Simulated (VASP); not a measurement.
This VASP 6.6.1 run on RbHoO3 needs a look.

run.py

```python
from ase.calculators.vasp import Vasp
from ase.eos import EquationOfState
from ase.io import Trajectory
from ase.io import read
from ase.units import GPa

atoms = read('RbHoO3.cif')
atoms.set_initial_magnetic_moments([[2.309, 2.309, 2.309], [0.0, 0.0, 0.0], [0.0, 0.0, 0.0], [0.0, 0.0, 0.0], [0.0, 0.0, 0.0]])
calc = Vasp(
    directory='calc',
    xc='pbe',
    pp='PBE',
    setups={'base': 'minimal', 'Rb': '_sv'},
    prec='Accurate',
    encut=520,
    ediff=1e-06,
    ismear=0,
    sigma=0.01,
    lreal=False,
    lasph=True,
    nelm=79,
    algo='Damped',
    isif=2,
    lwave=False,
    lcharg=False,
    lorbit=11,
    lsorbit=True,
    gga_compat=False,
    lorbmom=True,
    lmaxmix=6,
    time=2.0,
    kpts=[5, 5, 5],
    gamma=True,
)
atoms.calc = calc
cell = atoms.cell.copy()
volumes, energies = [], []
traj = Trajectory('eos.traj', 'w')
for x in [0.94, 0.96, 0.98, 1.0, 1.02, 1.04, 1.06]:
    atoms.set_cell(cell * x ** (1 / 3), scale_atoms=True)
    volumes.append(atoms.get_volume())
    energies.append(atoms.get_potential_energy())
    traj.write(atoms)
    print(f'{x:5.2f} {volumes[-1]:12.5f} {energies[-1]:14.6f}')

v0, e0, B = EquationOfState(volumes, energies, eos='birchmurnaghan').fit()
print(f'V0 = {v0:.4f} A^3, E0 = {e0:.6f} eV, B = {B / GPa:.2f} GPa')
```

RbHoO3.cif

```cif
data_RbHoO3
_cell_length_a 4.49773400
_cell_length_b 4.49773400
_cell_length_c 4.49773400
_cell_angle_alpha 90.00000000
_cell_angle_beta 90.00000000
_cell_angle_gamma 90.00000000
_space_group_name_H-M_alt 'P1'
_space_group_name_Hall 'P 1'
_space_group_IT_number 1
loop_
_space_group_symop_operation_xyz
'x,y,z'
loop_
_atom_site_label
_atom_site_type_symbol
_atom_site_symmetry_multiplicity
_atom_site_Wyckoff_symbol
_atom_site_fract_x
_atom_site_fract_y
_atom_site_fract_z
_atom_site_occupancy
Ho1 Ho 1 a 0.5000000000 0.5000000000 0.5000000000 1
Rb1 Rb 1 a 0.0000000000 0.0000000000 0.0000000000 1
O1 O 1 a 0.0000000000 0.5000000000 0.5000000000 1
O2 O 1 a 0.5000000000 0.0000000000 0.5000000000 1
O3 O 1 a 0.5000000000 0.5000000000 0.0000000000 1
```

Potentials or basis: VASP PAW PBE potentials, release 64 (Ho, Rb_sv, O).

Run with:

```sh
$ python run.py
```

Output:

```text
0.94     85.52817     539.052967
 0.96     87.34791     539.882148
 0.98     89.16766     532.296107
```

OUTCAR:

```text
ENCUT = 520.000000
   EDIFF = 1.00e-06
[... 206 lines left out ...]
  volume of cell :       90.99
 maximum number of plane-waves:      4946
 NGX is ok and might be reduce to    36
   NGX = 17   NGY = 17   NGZ = 17
```

Problem. How did it end, and where is the flaw?

Solution. The run was cut off at its time limit. The input holds a flaw that was put in on purpose: damping step far too long (ALGO = Damped; TIME = 2).

Timing: the PBE equation of state with spin-orbit coupling behind this (5 atoms in its input) was stopped at its time limit after 30 min of wall time on one MPI rank of AMD EPYC 9R45 (Zen 5). The host was shared with other jobs.
